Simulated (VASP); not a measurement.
# EuCo2P2 (I4/mmm) in VASP: single point with r2SCAN+rVV10

Aim: the single point of EuCo2P2 with r2SCAN+rVV10.

Everything below comes from runs of VASP 6.6.1. Logs are shortened: lines on timing, memory, paths and dates and some standing lists are left out, and cuts for length are marked.

### Step 1. The cell of the first run

It takes space group I4/mmm (No. 139, tetragonal). Conventional cell: a = 3.766 Å, b = 3.766 Å, c = 10.717 Å, α = 90.00°, β = 90.00°, γ = 90.00°. Eu (site symmetry 4/mmm) has 10 P at 3.09 to 3.80 Å and 8 Co at 3.27 Å and 4 Eu at 3.77 Å within 4.1 Å. Co (site symmetry -4m2) has 4 P at 2.19 Å and 4 Co at 2.66 Å within 2.9 Å. Within 2.9 Å of P (site symmetry 4mm) lie 4 Co at 2.19 Å.

### Step 2. Single point, r2SCAN+rVV10, collinear spin, ferrimagnetic start

Input file POSCAR:

```
EuCo2P2
1.0
   -1.8828880340      1.8828880340      5.3585763678
    1.8828880340     -1.8828880340      5.3585763678
    1.8828880340      1.8828880340     -5.3585763678
Eu Co P
1 2 2
Direct
    0.0000000000      0.0000000000      0.0000000000
    0.7500000000      0.2500000000      0.5000000000
    0.2500000000      0.7500000000      0.5000000000
    0.6457899083      0.6457899083      0.0000000000
    0.3542100917      0.3542100917      0.0000000000
```

Input file INCAR.step1:

```
SYSTEM = EuCo2P2
ALGO = Normal
EDIFF = 1E-4
ENCUT = 520
GGA = PE
ISMEAR = 0
ISPIN = 2
KPAR = 4
LASPH = .TRUE.
LCHARG = .FALSE.
LMAXMIX = 6
LREAL = .FALSE.
LWAVE = .TRUE.
MAGMOM = 7 -3 -3 0 0
NBANDS = 34
NELM = 150
PREC = Accurate
SIGMA = 0.1
```

Input file INCAR.step2:

```
SYSTEM = EuCo2P2
ALGO = Normal
BPARAM = 11.95
CPARAM = 0.0093
EDIFF = 1E-6
ENCUT = 520
ISIF = 2
ISMEAR = 0
ISPIN = 2
ISTART = 1
IVDW_NL = 2
KPAR = 4
LASPH = .TRUE.
LCHARG = .FALSE.
LMAXMIX = 6
LMIXTAU = .TRUE.
LORBIT = 11
LREAL = .FALSE.
LUSE_VDW = .TRUE.
LWAVE = .FALSE.
MAGMOM = 7 -3 -3 0 0
METAGGA = R2SCAN
NBANDS = 34
NELM = 150
PREC = Accurate
SIGMA = 0.1
```

Input file KPOINTS:

```
k-points
0
G
  12 12 12
  0 0 0
```

Potentials or basis: VASP PAW PBE potentials, release 64 (Eu, Co, P).

The run is started by

```sh
$ cat potpaw_PBE.64/Eu/POTCAR potpaw_PBE.64/Co/POTCAR potpaw_PBE.64/P/POTCAR > POTCAR
$ cp INCAR.step1 INCAR
$ mpirun -np 4 vasp_std > vasp.out
$ cp INCAR.step2 INCAR
$ mpirun -np 4 vasp_std > vasp.out
```

OUTCAR:

```text
SYSTEM = EuCo2P2
   BPARAM = 11.95
   EDIFF = 1E-6
   ENCUT = 520
   ISIF = 2
   ISMEAR = 0
   ISPIN = 2
   ISTART = 1
   IVDW_NL = 2
   LASPH = .TRUE.
   LORBIT = 11
   LREAL = .FALSE.
   METAGGA = R2SCAN
   NELM = 150
   PREC = Accurate

 ion  position               nearest neighbor table
   1  0.000  0.000  0.000-   4 3.09   4 3.09   4 3.09   5 3.09   4 3.09   5 3.09   5 3.09   5 3.09
                             2 3.27   3 3.27   2 3.27   3 3.27   2 3.27   2 3.27   3 3.27   3 3.27
   2  0.750  0.250  0.500-   5 2.19   4 2.19   5 2.19   4 2.19   3 2.66   3 2.66   3 2.66   3 2.66
                             1 3.27   1 3.27   1 3.27   1 3.27
   3  0.250  0.750  0.500-   5 2.19   4 2.19   5 2.19   4 2.19   2 2.66   2 2.66   2 2.66   2 2.66
                             1 3.27   1 3.27   1 3.27   1 3.27
   4  0.646  0.646  0.000-   3 2.19   2 2.19   2 2.19   3 2.19   1 3.09   1 3.09   1 3.09   1 3.09

   5  0.354  0.354  0.000-   2 2.19   3 2.19   3 2.19   2 2.19   1 3.09   1 3.09   1 3.09   1 3.09

  LATTYP: Found a body centered tetragonal cell.
 ALAT       =     3.7657760680
 C/A-ratio  =     2.8459346871

  Lattice vectors:

 A1 = (  -1.8828880340,   1.8828880340,   5.3585763678)
 A2 = (   1.8828880340,  -1.8828880340,   5.3585763678)
 A3 = (   1.8828880340,   1.8828880340,  -5.3585763678)

Analysis of symmetry for initial positions (statically):
=====================================================================
 Subroutine PRICEL returns:
 Original cell was already a primitive cell.

 Routine SETGRP: Setting up the symmetry group for a
 body centered tetragonal supercell.

 Subroutine GETGRP returns: Found 16 space group operations
 (whereof 16 operations were pure point group operations)
 out of a pool of 16 trial point group operations.

The static configuration has the point symmetry D_4h.

Analysis of symmetry for dynamics (positions and initial velocities):
=====================================================================
 Subroutine PRICEL returns:
 Original cell was already a primitive cell.

 Routine SETGRP: Setting up the symmetry group for a
 body centered tetragonal supercell.

 Subroutine GETGRP returns: Found 16 space group operations
 (whereof 16 operations were pure point group operations)
 out of a pool of 16 trial point group operations.

The dynamic configuration has the point symmetry D_4h.

Analysis of structural, dynamic, and magnetic symmetry:
=====================================================================
 Subroutine PRICEL returns:
 Original cell was already a primitive cell.

 Routine SETGRP: Setting up the symmetry group for a
 body centered tetragonal supercell.

 Subroutine GETGRP returns: Found 16 space group operations
 (whereof 16 operations were pure point group operations)
 out of a pool of 16 trial point group operations.

The overall configuration has the point symmetry D_4h.

 Subroutine INISYM returns: Found 16 space group operations
 (whereof 16 operations are pure point group operations),
 and found     1 'primitive' translations

----------------------------------------------------------------------------------------

                                     Primitive cell

  volume of cell :      75.9903

  direct lattice vectors                    reciprocal lattice vectors
    -1.882888034  1.882888034  5.358576368     0.000000000  0.265549513  0.093308365
     1.882888034 -1.882888034  5.358576368     0.265549513  0.000000000  0.093308365
     1.882888034  1.882888034 -5.358576368     0.265549513  0.265549513  0.000000000

  length of vectors
     5.983717522  5.983717522  5.983717522     0.281465797  0.281465797  0.375543722

  position of ions in fractional coordinates (direct lattice)
     0.000000000  0.000000000  0.000000000
     0.750000000  0.250000000  0.500000000
     0.250000000  0.750000000  0.500000000
     0.645789908  0.645789908  0.000000000
     0.354210092  0.354210092  0.000000000

  ion indices of the primitive-cell ions
   primitive index   ion index
[... 38 lines left out ...]
  0.333333  0.000000  0.000000      8.000000
  0.416667 -0.000000  0.000000      8.000000
[... 16 lines left out ...]
  0.500000  0.166667  0.000000     16.000000
 -0.416667  0.166667 -0.000000     16.000000
 [... further k-points ...]
   k-points           NKPTS =    163   k-points in BZ     NKDIM =    163   number of bands    NBANDS=     34
   number of dos      NEDOS =    301   number of ions     NIONS =      5
   total plane-waves  NPLWV = 110592
   dimension x,y,z NGX =    48 NGY =   48 NGZ =   48
   dimension x,y,z NGXF=    96 NGYF=   96 NGZF=   96
   ions per type =               1   2   2
   NGX,Y,Z   is equivalent  to a cutoff of  13.34, 13.34, 13.34 a.u.
   NGXF,Y,Z  is equivalent  to a cutoff of  26.67, 26.67, 26.67 a.u.
 SYSTEM =  EuCo2P2
   PREC   = accura    normal or accurate (medium, high low for compatibility)
   ISTART =      1    job   : 0-new  1-cont  2-samecut
   ICHARG =      0    charge: 1-file 2-atom 10-const
   ISPIN  =      2    spin polarized calculation?
   LNONCOLLINEAR =      F non collinear calculations
   LSORBIT =      F    spin-orbit coupling
   LASPH  =      T    aspherical Exc in radial PAW
   ENCUT  =  520.0 eV  38.22 Ry    6.18 a.u.  11.13 11.13 11.13*2*pi/ulx,y,z
   NELM   =    150;   NELMIN=  2; NELMDL=  0     # of ELM steps
   EDIFF  = 0.1E-05   stopping-criterion for ELM
   LREAL  =      F    real-space projection
   EDIFFG = 0.1E-04   stopping-criterion for IOM
   NSW    =      0    number of steps for IOM
   IBRION =     -1    ionic relax: 0-MD 1-quasi-New 2-CG
   NFREE  =      0    steps in history (QN), initial steepest desc. (CG)
   ISIF   =      2    stress and relaxation
   ISYM   =      2    0-nonsym 1-usesym 2-fastsym
   POTIM  = 0.5000    time-step for ionic-motion
   TEBEG  =    0.0;   TEEND  =   0.0 temperature during run
   PSTRESS=    0.0 pullay stress
   NELECT =      45.0000    total number of electrons
   NUPDOWN=      -1.0000    fix difference up-down
   EMIN   =  10.00;   EMAX   =-10.00  energy-range for DOS
   EFERMI =   0.00;   METHOD = LEGACY
   ISMEAR =     0;   SIGMA  =   0.10  broadening in eV -4-tet -1-fermi 0-gaus
   EFERMI_NEDOS =   21; number of points for ismear=-14 and -15
   IALGO  =     38    algorithm
   IMIX   =      4    mixing-type and parameters
     AMIX     =   0.40;   BMIX     =  1.00
     AMIX_MAG =   1.60;   BMIX_MAG =  1.00
  volume/ion in A,a.u.               =      15.20       102.56
  Fermi-wavevector in a.u.,A,eV,Ry     =   1.374758  2.597916 25.714454  1.889959
  Thomas-Fermi vector in A             =   2.500155
   LORBIT       =     11    0 simple, 1 ext, 2 COOP (PROOUT), +10 PAW based schemes
   METAGGA = R2SCAN    functional components
   LHFCALC =     F    Hartree Fock is set to
   AEXX    =    0.0000 exact exchange contribution
   IVDW_NL    =     2    kernel type
   BPARAM     =11.9500
   IVDW    =     0    specifies the selected vdW correction
   LEPSILON=     F    determine dielectric tensor
   LRPA    =     F    only Hartree local field effects (RPA)
 spin polarized calculation
 Gauss-broadening in eV      SIGMA  =   0.10
  energy-cutoff  :      520.00
  volume of cell :       75.99
 maximum number of plane-waves:      2070
 NGX is ok and might be reduce to    48
   NGX = 23   NGY = 23   NGZ = 23

 number of electron      44.9999998 magnetization       5.7038777

 Free energy of the ion-electron system (eV)
  ---------------------------------------------------
  ext. energy  EPLUGINS =         0.00000000
  ---------------------------------------------------
  free energy    TOTEN  =       -87.76563873 eV

  energy without entropy =      -87.74936052  energy(sigma->0) =      -87.75749963

 E-fermi :   7.9479     XC(G=0): -12.5275

 val. band max:        7.9476972195   @ k =  -0.2500   0.2500   0.1667
 cond. band min:       7.9500979819   @ k =  -0.4167   0.4167   0.2500
 fundamental gap:      0.0024007624
 Fermi energy:         7.9479361029

 spin component 1

 k-point     1 :       0.0000    0.0000    0.0000
  band No.  band energies     occupation
      1     -34.6881      1.00000
      2     -12.8824      1.00000
      3     -12.7211      1.00000
      4     -12.7211      1.00000
      5      -5.8482      1.00000
      6      -3.0243      1.00000
[... 877 lines left out ...]
     33      12.9984      0.00000
     34      13.3909      0.00000

 [... further k-points ...]

 spin component 2

 k-point     1 :       0.0000    0.0000    0.0000
  band No.  band energies     occupation
      1     -31.0964      1.00000
      2     -10.4514      1.00000
      3     -10.1934      1.00000
      4     -10.1934      1.00000
      5      -5.7757      1.00000
      6      -3.0013      1.00000
[... 877 lines left out ...]
     33      14.1859      0.00000
     34      14.4907      0.00000

 [... further k-points ...]

------------------------ aborting loop because EDIFF is reached ----------------------------------------

  FORCE on cell =-STRESS in cart. coord.  units (eV):
  Direction    XX          YY          ZZ          XY          YZ          ZX
  --------------------------------------------------------------------------------------
  -------------------------------------------------------------------------------------
  Total        0.0010064      0.0010064     -0.0916529      0.0000000      0.0000000     -0.0000000
  in kB        0.0212189      0.0212189     -1.9324064      0.0000000      0.0000000     -0.0000000
  external PRESSURE =      -0.6299895 kB  Pullay stress =       0.0000000 kB

 VOLUME and BASIS-vectors are now :
 -----------------------------------------------------------------------------
  energy-cutoff  :      520.00
  volume of cell :       75.99
      direct lattice vectors                 reciprocal lattice vectors
    -1.882888034  1.882888034  5.358576368     0.000000000  0.265549513  0.093308365
     1.882888034 -1.882888034  5.358576368     0.265549513  0.000000000  0.093308365
     1.882888034  1.882888034 -5.358576368     0.265549513  0.265549513  0.000000000

 POSITION                                       TOTAL-FORCE (eV/Angst)
 -----------------------------------------------------------------------------------
      0.00000      0.00000      0.00000        -0.000000     -0.000000      0.000000
      0.00000      1.88289      2.67929        -0.000000     -0.000000     -0.000000
      1.88289      0.00000      2.67929        -0.000000     -0.000000     -0.000000
      0.00000      0.00000      6.92103         0.000000      0.000000     -0.015222
      0.00000      0.00000      3.79612         0.000000      0.000000      0.015222
 -----------------------------------------------------------------------------------
    total drift:                                0.000000     -0.000000      0.000000

  FREE ENERGIE OF THE ION-ELECTRON SYSTEM (eV)
  ---------------------------------------------------
  free  energy   TOTEN  =       -87.7656387325 eV

  energy  without entropy=      -87.7493605175  energy(sigma->0) =      -87.75749963

 total charge

# of ion       s       p       d       f       tot
--------------------------------------------------
    1        2.038   5.792   0.405   6.568  14.804
    2        0.486   0.649   7.515   0.000   8.650
    3        0.486   0.649   7.515   0.000   8.650
    4        1.016   1.497   0.000   0.000   2.513
    5        1.016   1.497   0.000   0.000   2.513
--------------------------------------------------
tot          5.043  10.083  15.435   6.568  37.130

 magnetization (x)

# of ion       s       p       d       f       tot
--------------------------------------------------
    1       -0.023  -0.182   0.102   6.530   6.427
    2       -0.014   0.008  -0.597   0.000  -0.603
    3       -0.014   0.008  -0.597   0.000  -0.603
    4       -0.014  -0.032   0.000   0.000  -0.046
    5       -0.014  -0.032   0.000   0.000  -0.046
--------------------------------------------------
tot         -0.078  -0.229  -1.092   6.530   5.130
```

It took 53 min on 4 MPI ranks of AMD EPYC 7R13 (Zen 3), shared host; peak memory 1.4 GiB.

What came out:

```yaml
Free_energy: -87.7656 eV
Pressure: -0.1 GPa
Largest_force: 0.015 eV/Å
Net_moment: 5.70 μB per cell
Site_moments: Eu +6.43; Co -0.60; P -0.05 μB
Valence_electrons_inside_the_program's_atomic_spheres: Eu 14.80; Co 8.65; P 2.51
```

Forces in eV/Å, atoms in the order of the input:
```
Eu   0.000  0.000  0.000
Co   0.000  0.000  0.000
Co   0.000  0.000  0.000
P    0.000  0.000 -0.015
P    0.000  0.000  0.015
```

Caveat: the PAW data sets were made with another functional, which shifts forces and pressure a little; spin-orbit coupling is left out, which moves the levels of the heavy elements; without U or exact exchange the f levels are misplaced, which can shift volumes.
